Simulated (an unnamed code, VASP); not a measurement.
**Ga2O3 in two plane-wave programs**

One calculation is typed for both programs; each brings its own data sets. How far apart do they land? The cell is taken from a series of runs on this material, whose earlier steps may have relaxed, scaled, displaced or heated it; both programs get it as it stands.

Method: plane waves, with VASP 6.6.1 beside it; PBEsol, in the unnamed code.

### 1. Starting point

The structure is trigonal, space group R-3c (No. 167). The conventional cell has a = 4.999 Å, b = 4.999 Å, c = 13.501 Å, α = 90.00°, β = 90.00°, γ = 120.00°. Nearest to Ga lie 6 O at 1.93 to 2.08 Å. Nearest to O lie 4 Ga at 1.93 to 2.08 Å. Farther neighbours and most contacts between anions are not listed.

As a file:

```cif
data_structure
_symmetry_space_group_name_H-M 'R-3c:H'
_symmetry_Int_Tables_number 167
_cell_length_a 4.9994
_cell_length_b 4.9994
_cell_length_c 13.5010
_cell_angle_alpha 90.000
_cell_angle_beta 90.000
_cell_angle_gamma 120.000
_cell_volume 292.24
loop_
_atom_site_label
_atom_site_type_symbol
_atom_site_symmetry_multiplicity
_atom_site_Wyckoff_symbol
_atom_site_fract_x
_atom_site_fract_y
_atom_site_fract_z
_atom_site_occupancy
Ga1 Ga 12 c 0.66667 0.33333 0.18929 1
O1 O 18 e 0.96927 0.33333 0.08333 1
```

### 2. VASP: relaxation of cell and atoms, PBEsol

The relaxed volume is the usual yardstick between codes: in a stiff, nearly cubic crystal its relative difference is about their pressure difference at one cell divided by the bulk modulus.

Lines of VASP's logs that name or quote its potential files are left out.

INCAR

```
SYSTEM = Ga2O3
PREC = Accurate
ENCUT = 600
EDIFF = 1E-07
NELM = 120
ISMEAR = -1
SIGMA = 0.02
LREAL = .FALSE.
ALGO = Normal
GGA = PS
NBANDS = 54
LORBIT = 11
LWAVE = .FALSE.
LCHARG = .FALSE.
ISIF = 3
IBRION = 2
NSW = 80
EDIFFG = -0.005
LASPH = .TRUE.
GGA_COMPAT = .FALSE.
NELMIN = 4
EFERMI = MIDGAP
KPAR = 2
```

POSCAR

```
Ga2O3
1.0
    2.4997250000      1.4432169000      4.5003166700
   -2.4997250000      1.4432169000      4.5003166700
    0.0000000000     -2.8864338000      4.5003166700
Ga O
4 6
Direct
    0.8559600000      0.8559600000      0.8559600000
    0.6440400000      0.6440400000      0.6440400000
    0.1440400000      0.1440400000      0.1440400000
    0.3559600000      0.3559600000      0.3559600000
    0.0526000000      0.4474000000      0.7500000000
    0.7500000000      0.0526000000      0.4474000000
    0.4474000000      0.7500000000      0.0526000000
    0.9474000000      0.5526000000      0.2500000000
    0.2500000000      0.9474000000      0.5526000000
    0.5526000000      0.2500000000      0.9474000000
```

KPOINTS

```
Automatic mesh
0
Gamma
7 7 7
0 0 0
```

PAW data sets: Ga_d and O (PBE family, release 64).

The run is started by

```bash
> mpirun -np 2 vasp_std
```

Numbers of over 12 decimals in the logs are rounded to 6 here.

The program printed:

```text
[banner, memory and clock lines left out]
running    2 mpi-ranks, on    1 nodes
 distrk:  each k-point on    1 cores,    2 groups
 distr:  one band on    1 cores,    1 groups

 POSCAR found type information on POSCAR GaO
 POSCAR found :  2 types and      10 ions
|                                                                             |
|               ----> ADVICE to this user running VASP <----                  |
|                                                                             |
|     You enforced a specific xc type in the INCAR file but a different       |
|     [... a line on the potential file left out ...]
|     I HOPE YOU KNOW WHAT YOU ARE DOING!                                     |
|                                                                             |

 LDA part: xc-table for (Slater+PW92), standard interpolation
 POSCAR, INCAR and KPOINTS ok, starting setup
 FFT: planning ... GRIDC
 FFT: planning ... GRID_SOFT
 FFT: planning ... GRID
 WAVECAR not read
 entering main loop
       N       E                     dE             d eps       ncg     rms          rms(c)
DAV:   1     0.127262918907E+04    0.12726E+04   -0.43493E+04  5668   0.332E+03
DAV:   2     0.219286055119E+03   -0.10533E+04   -0.99355E+03  4832   0.875E+02
DAV:   3    -0.484831589810E+02   -0.26777E+03   -0.26038E+03  5520   0.280E+02
DAV:   4    -0.704296624092E+02   -0.21947E+02   -0.21694E+02  5896   0.858E+01
DAV:   5    -0.712673816505E+02   -0.83772E+00   -0.83597E+00  6372   0.172E+01    0.156E+01
DAV:   6    -0.638381578311E+02    0.74292E+01   -0.25784E+01  8584   0.594E+01    0.457E+00
DAV:   7    -0.639087840433E+02   -0.70626E-01   -0.25186E+00  5266   0.885E+00    0.314E+00
DAV:   8    -0.638527097892E+02    0.56074E-01   -0.45921E-01  7070   0.502E+00    0.128E+00
DAV:   9    -0.638213942704E+02    0.31316E-01   -0.16064E-01  7542   0.434E+00    0.146E-01
DAV:  10    -0.638222586337E+02   -0.86436E-03   -0.98615E-03  6114   0.899E-01    0.467E-02
DAV:  11    -0.638223393801E+02   -0.80746E-04   -0.10331E-03  5970   0.389E-01    0.265E-02
DAV:  12    -0.638223458195E+02   -0.64394E-05   -0.16072E-04  5878   0.111E-01    0.144E-02
DAV:  13    -0.638223468435E+02   -0.10240E-05   -0.22357E-05  6512   0.276E-02    0.279E-03
DAV:  14    -0.638223466230E+02    0.22045E-06   -0.11668E-06  5842   0.815E-03    0.141E-03
DAV:  15    -0.638223463697E+02    0.25328E-06   -0.27616E-07  4822   0.113E-02    0.827E-04
DAV:  16    -0.638223465130E+02   -0.14328E-06   -0.25481E-07  3682   0.418E-03    0.811E-04
DAV:  17    -0.638223465187E+02   -0.57025E-08   -0.82022E-08  3144   0.344E-03
   1 F= -.63822347E+02 E0= -.63822347E+02  d E =-.638223E+02
[...]
2 F= -.63823596E+02 E0= -.63823596E+02  d E =-.124977E-02
[...]
3 F= -.63823597E+02 E0= -.63823597E+02  d E =-.125053E-02
[...]
4 F= -.63823701E+02 E0= -.63823701E+02  d E =-.103565E-03
[...]
5 F= -.63823724E+02 E0= -.63823724E+02  d E =-.126468E-03
[...]
6 F= -.63823723E+02 E0= -.63823723E+02  d E =-.126391E-03
 curvature:  -0.32 expect dE=-0.474E-05 dE for cont linesearch -0.277E-06
 ZBRENT: accuracy reached
 trial: gam= 0.10344 g(F)=  0.111E-04 g(S)=  0.395E-05 ort =-0.183E-04 (trialstep = 0.942E+00)
 search vector abs. value=  0.153E-04
 bond charge predicted
       N       E                     dE             d eps       ncg     rms          rms(c)
DAV:   1    -0.638237269504E+02   -0.35177E-05   -0.25382E-03  5324   0.276E-01    0.197E-02
DAV:   2    -0.638237324630E+02   -0.55125E-05   -0.11905E-04  6354   0.868E-02    0.106E-02
DAV:   3    -0.638237311019E+02    0.13611E-05   -0.98432E-06  7032   0.209E-02    0.338E-03
DAV:   4    -0.638237309112E+02    0.19067E-06   -0.90748E-07  5726   0.711E-03    0.148E-03
DAV:   5    -0.638237308809E+02    0.30257E-07   -0.16169E-07  3368   0.338E-03
   7 F= -.63823731E+02 E0= -.63823731E+02  d E =-.744244E-05
 trial-energy change:   -0.000007  1 .order   -0.000007   -0.000012   -0.000003
 step:   1.1914(harm=  1.1914)  dis= 0.00040  next Energy=   -63.823731 (dE=-0.783E-05)
 reached required accuracy - stopping structural energy minimisation
```

Parts of OUTCAR (step 2):

```text
ion  position               nearest neighbor table
   1  0.856  0.856  0.856-   9 1.93   8 1.93  10 1.93   7 2.08   6 2.08   5 2.08   2 2.86
   2  0.644  0.644  0.644-  10 1.93   8 1.93   9 1.93   6 2.08   7 2.08   5 2.08   1 2.86
   3  0.144  0.144  0.144-   6 1.93   5 1.93   7 1.93  10 2.08   9 2.08   8 2.08   4 2.86
   4  0.356  0.356  0.356-   7 1.93   5 1.93   6 1.93   9 2.08  10 2.08   8 2.08   3 2.86
   5  0.053  0.447  0.750-   3 1.93   4 1.93   1 2.08   2 2.08
   6  0.750  0.053  0.447-   3 1.93   4 1.93   2 2.08   1 2.08
   7  0.447  0.750  0.053-   4 1.93   3 1.93   1 2.08   2 2.08
   8  0.947  0.553  0.250-   1 1.93   2 1.93   3 2.08   4 2.08
   9  0.250  0.947  0.553-   1 1.93   2 1.93   4 2.08   3 2.08
  10  0.553  0.250  0.947-   2 1.93   1 1.93   3 2.08   4 2.08

  LATTYP: Found a trigonal (rhomboedric) cell.
 ALAT       =     5.3464334118
 COS(alpha) =     0.5627939752

 Subroutine GETGRP returns: Found 12 space group operations
 (whereof  6 operations were pure point group operations)

The static configuration has the point symmetry S_6 .
 The point group associated with its full space group is D_3d.

 Found     44 irreducible k-points:

   k-points           NKPTS =     44   k-points in BZ     NKDIM =     44   number of bands    NBANDS=     54

   dimension x,y,z NGX =    48 NGY =   48 NGZ =   48
   dimension x,y,z NGXF=    96 NGYF=   96 NGZF=   96

   ENCUT  =  600.0 eV  44.10 Ry    6.64 a.u.  10.68 10.68 10.68*2*pi/ulx,y,z

   NELECT =      88.0000    total number of electrons

 k-points in reciprocal lattice and weights: Automatic mesh
   0.00000000  0.00000000  0.00000000       0.003
   0.14285714  0.00000000 -0.00000000       0.017
   0.28571429 -0.00000000 -0.00000000       0.017
   0.42857143  0.00000000 -0.00000000       0.017
   0.14285714  0.14285714 -0.00000000       0.017
   0.28571429  0.14285714 -0.00000000       0.035
   0.42857143  0.14285714 -0.00000000       0.035
  -0.42857143  0.14285714  0.00000000       0.035
  -0.28571429  0.14285714  0.00000000       0.035
[...]
0.42857143  0.42857143  0.42857143       0.006
  -0.42857143  0.42857143  0.42857143       0.017

 average (electrostatic) potential at core
       1 -63.3794       2 -63.3794       3 -63.3794       4 -63.3794       5 -69.1453
       6 -69.1453       7 -69.1453       8 -69.1453       9 -69.1453      10 -69.1453

 E-fermi :   5.6649

 k-point     1 :       0.0000    0.0000    0.0000
  band No.  band energies     occupation
    ...
     40       3.9936      2.00000
     41       4.0039      2.00000
     42       4.0039      2.00000
     43       4.0696      2.00000
     44       4.0696      2.00000
     45       7.0092      0.00000
     46      10.8819      0.00000
     47      10.9786      0.00000
     48      13.0709      0.00000
     49      14.3409      0.00000
    ...

 k-point     2 :       0.1429    0.0000   -0.0000
  band No.  band energies     occupation
    ...
     40       3.7754      2.00000
     41       3.8150      2.00000
     42       3.9150      2.00000
     43       4.1360      2.00000
     44       4.2300      2.00000
     45       7.6734      0.00000
     46      10.8051      0.00000
     47      11.2680      0.00000
     48      12.7967      0.00000
     49      13.5782      0.00000
    ...

 k-point     3 :       0.2857   -0.0000   -0.0000
  band No.  band energies     occupation
    ...
     40       3.5081      2.00000
     41       3.6694      2.00000
     42       3.7306      2.00000
     43       4.1308      2.00000
     44       4.2851      2.00000
     45       8.9223      0.00000
     46      10.6835      0.00000
     47      11.4697      0.00000
     48      12.1846      0.00000
     49      13.2207      0.00000
    ...

  Total       -0.0027942     -0.0027942      0.0022831     -0.0000000      0.0000000      0.0000000
  in kB       -0.0460383     -0.0460383      0.0376173     -0.0000000      0.0000000      0.0000000
  external PRESSURE =      -0.0181531 kB  Pullay stress =       0.0000000 kB

  energy-cutoff  :      600.00
  volume of cell :       97.24
      direct lattice vectors                 reciprocal lattice vectors
     2.501956258  1.444505117  4.484285862     0.199843622  0.115379769  0.074333649
    -2.501956258  1.444505117  4.484285862    -0.199843622  0.115379769  0.074333649
     0.000000000 -2.889010235  4.484285862     0.000000000 -0.230759538  0.074333649

 POSITION                                       TOTAL-FORCE (eV/Angst)
 -----------------------------------------------------------------------------------
      0.00000      0.00000     11.51392         0.000000     -0.000000      0.003158
      0.00000      0.00000      8.66536        -0.000000      0.000000     -0.003158
      0.00000      0.00000      1.93893        -0.000000      0.000000     -0.003158
      0.00000      0.00000      4.78749         0.000000      0.000000      0.003158
     -0.98648     -1.44451      5.60536        -0.001204      0.000000     -0.000000
      1.74422     -0.13207      5.60536         0.000602     -0.001043     -0.000000
     -0.75774      1.57657      5.60536         0.000602      0.001043     -0.000000
      0.98648      1.44451      7.84750         0.001204     -0.000000     -0.000000
     -1.74422      0.13207      7.84750        -0.000602      0.001043     -0.000000
      0.75774     -1.57657      7.84750        -0.000602     -0.001043     -0.000000
 -----------------------------------------------------------------------------------
    total drift:                                0.000000     -0.000000     -0.000000

  FREE ENERGIE OF THE ION-ELECTRON SYSTEM (eV)
  ---------------------------------------------------
  free  energy   TOTEN  =       -63.8237308809 eV

  energy  without entropy=      -63.8237308809  energy(sigma->0) =      -63.82373088

 reached required accuracy - stopping structural energy minimisation

 total charge
# of ion       s       p       d       tot
------------------------------------------
    1        0.675   0.741  10.253  11.669
    2        0.675   0.741  10.253  11.669
    3        0.675   0.741  10.253  11.669
    4        0.675   0.741  10.253  11.669
    5        1.549   3.494   0.000   5.044
    6        1.549   3.494   0.000   5.044
    7        1.549   3.494   0.000   5.044
    8        1.549   3.494   0.000   5.044
    9        1.549   3.494   0.000   5.044
   10        1.549   3.494   0.000   5.044
--------------------------------------------------
tot         11.997  23.928  41.013  76.938

[... 3 further parts left out ...]
```

CONTCAR:

```
Ga2O3
   1.00000000000000
     2.5019562581079242    1.4445051174648218    4.4842858615812400
    -2.5019562581079242    1.4445051174648218    4.4842858615812400
     0.0000000000000000   -2.8890102349296436    4.4842858615812400
  Ga              O
     4     6
Direct
     0.8558719716898414    0.8558719716898414    0.8558719716898414
     0.6441280283101586    0.6441280283101586    0.6441280283101586
     0.1441280283101586    0.1441280283101586    0.1441280283101586
     0.3558719716898414    0.3558719716898414    0.3558719716898414
     0.0528573606400560    0.4471426393599440    0.7500000000000000
     0.7500000000000000    0.0528573606400560    0.4471426393599440
     0.4471426393599440    0.7500000000000000    0.0528573606400560
     0.9471426393599440    0.5528573606400560    0.2500000000000000
     0.2500000000000001    0.9471426393599440    0.5528573606400559
     0.5528573606400560    0.2500000000000000    0.9471426393599441
```

(Continued in part 2 of 2.)

[Lines on the potential files, build, host, timing and source positions are cut from VASP's logs without a mark.]

[Logs are printed without paths, hosts, clocks, repeated set-up lines and the standing remarks that a program may print on its own settings, such as how far it seeks lower states.]

[Hosts, paths, dates, database ids (printed as entryN), source tags and the programs' standing remarks are cut or masked in the printed files.]

[VASP runs that did not converge can be left out without a line of their own.]
